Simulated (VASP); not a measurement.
Sm2Si:

```xyz
3
Lattice="4.5693 0.0000 0.0000 0.0000 4.5693 0.0000 0.0000 0.0000 3.9927" Properties=species:S:1:pos:R:3 pbc="T T T"
Sm    0.0000    2.2847    0.0000
Sm    2.2847    0.0000    0.0000
Si    0.0000    0.0000    0.0000
```

The cell was built from a structure type or drawn by symmetry, and may not be a known phase.

- Program: VASP 6.6.1
- Task: relaxation of cell and atoms
- Functional: PBE
- Potentials or basis: VASP PAW PBE potentials, release 64 (Sm_3, Si), 4f in core
- Cutoff: 500 eV
- k mesh: 4 × 4 × 4
- Occupations: gaussian, width 0.1 eV
- Spin: no spin polarisation

At the start: pressure 34.9 GPa; volume 27.79 Å³/atom.

How do energy, volume and symmetry change on relaxing?

Over 9 steps the energy falls by 1883.2 meV/atom and the volume is 34.94 Å³/atom (+25.8 %); space group P4/mmm (No. 123, to 0.1 Å) before and after.

The path:
| step | energy change (eV) | largest force (eV/Å) | pressure (GPa) | volume (Å³) |
| --- | --- | --- | --- | --- |
| 1 | 0.0000 | 0.0000 | 34.87 | 83.36 |
| 2 | -3.4306 | 0.0000 | -7.29 | 170.50 |
| 3 | -5.2095 | 0.0000 | -1.87 | 125.57 |
| 4 | -5.2097 | 0.0000 | -1.58 | 124.65 |
| 5 | -5.3993 | 0.0000 | -1.40 | 118.39 |
| 6 | -5.5835 | 0.0000 | 1.28 | 99.37 |
| 7 | -5.6359 | 0.0000 | -0.47 | 107.65 |
| 8 | -5.6492 | 0.0000 | -0.09 | 105.36 |
| 9 | -5.6496 | 0.0000 | 0.01 | 104.83 |

Final structure:
```yaml
crystal:
  lattice:
    - [5.66163, 0.00000, 0.00000]
    - [0.00000, 5.66163, 0.00000]
    - [0.00000, 0.00000, 3.27049]
  atoms:
    - { symbol: Sm, position: [0.00000, 0.50000, 0.00000] }
    - { symbol: Sm, position: [0.50000, 0.00000, 0.00000] }
    - { symbol: Si, position: [0.00000, 0.00000, 0.00000] }
```

Caveat: the k points lie up to 0.48 Å⁻¹ apart in the final cell, too coarse for converged energies and pressures of a metal; the electronic state changed during the relaxation; the volume moved by over 15 % at a fixed basis, so the end points are rough.

The PBE cell relaxation behind this (3 atoms in its input) took 75 s on one MPI rank of Intel Xeon 6975P-C (Granite Rapids). Launch command: `mpirun -np 1 vasp_std > vasp.out`. The host was shared with other jobs.
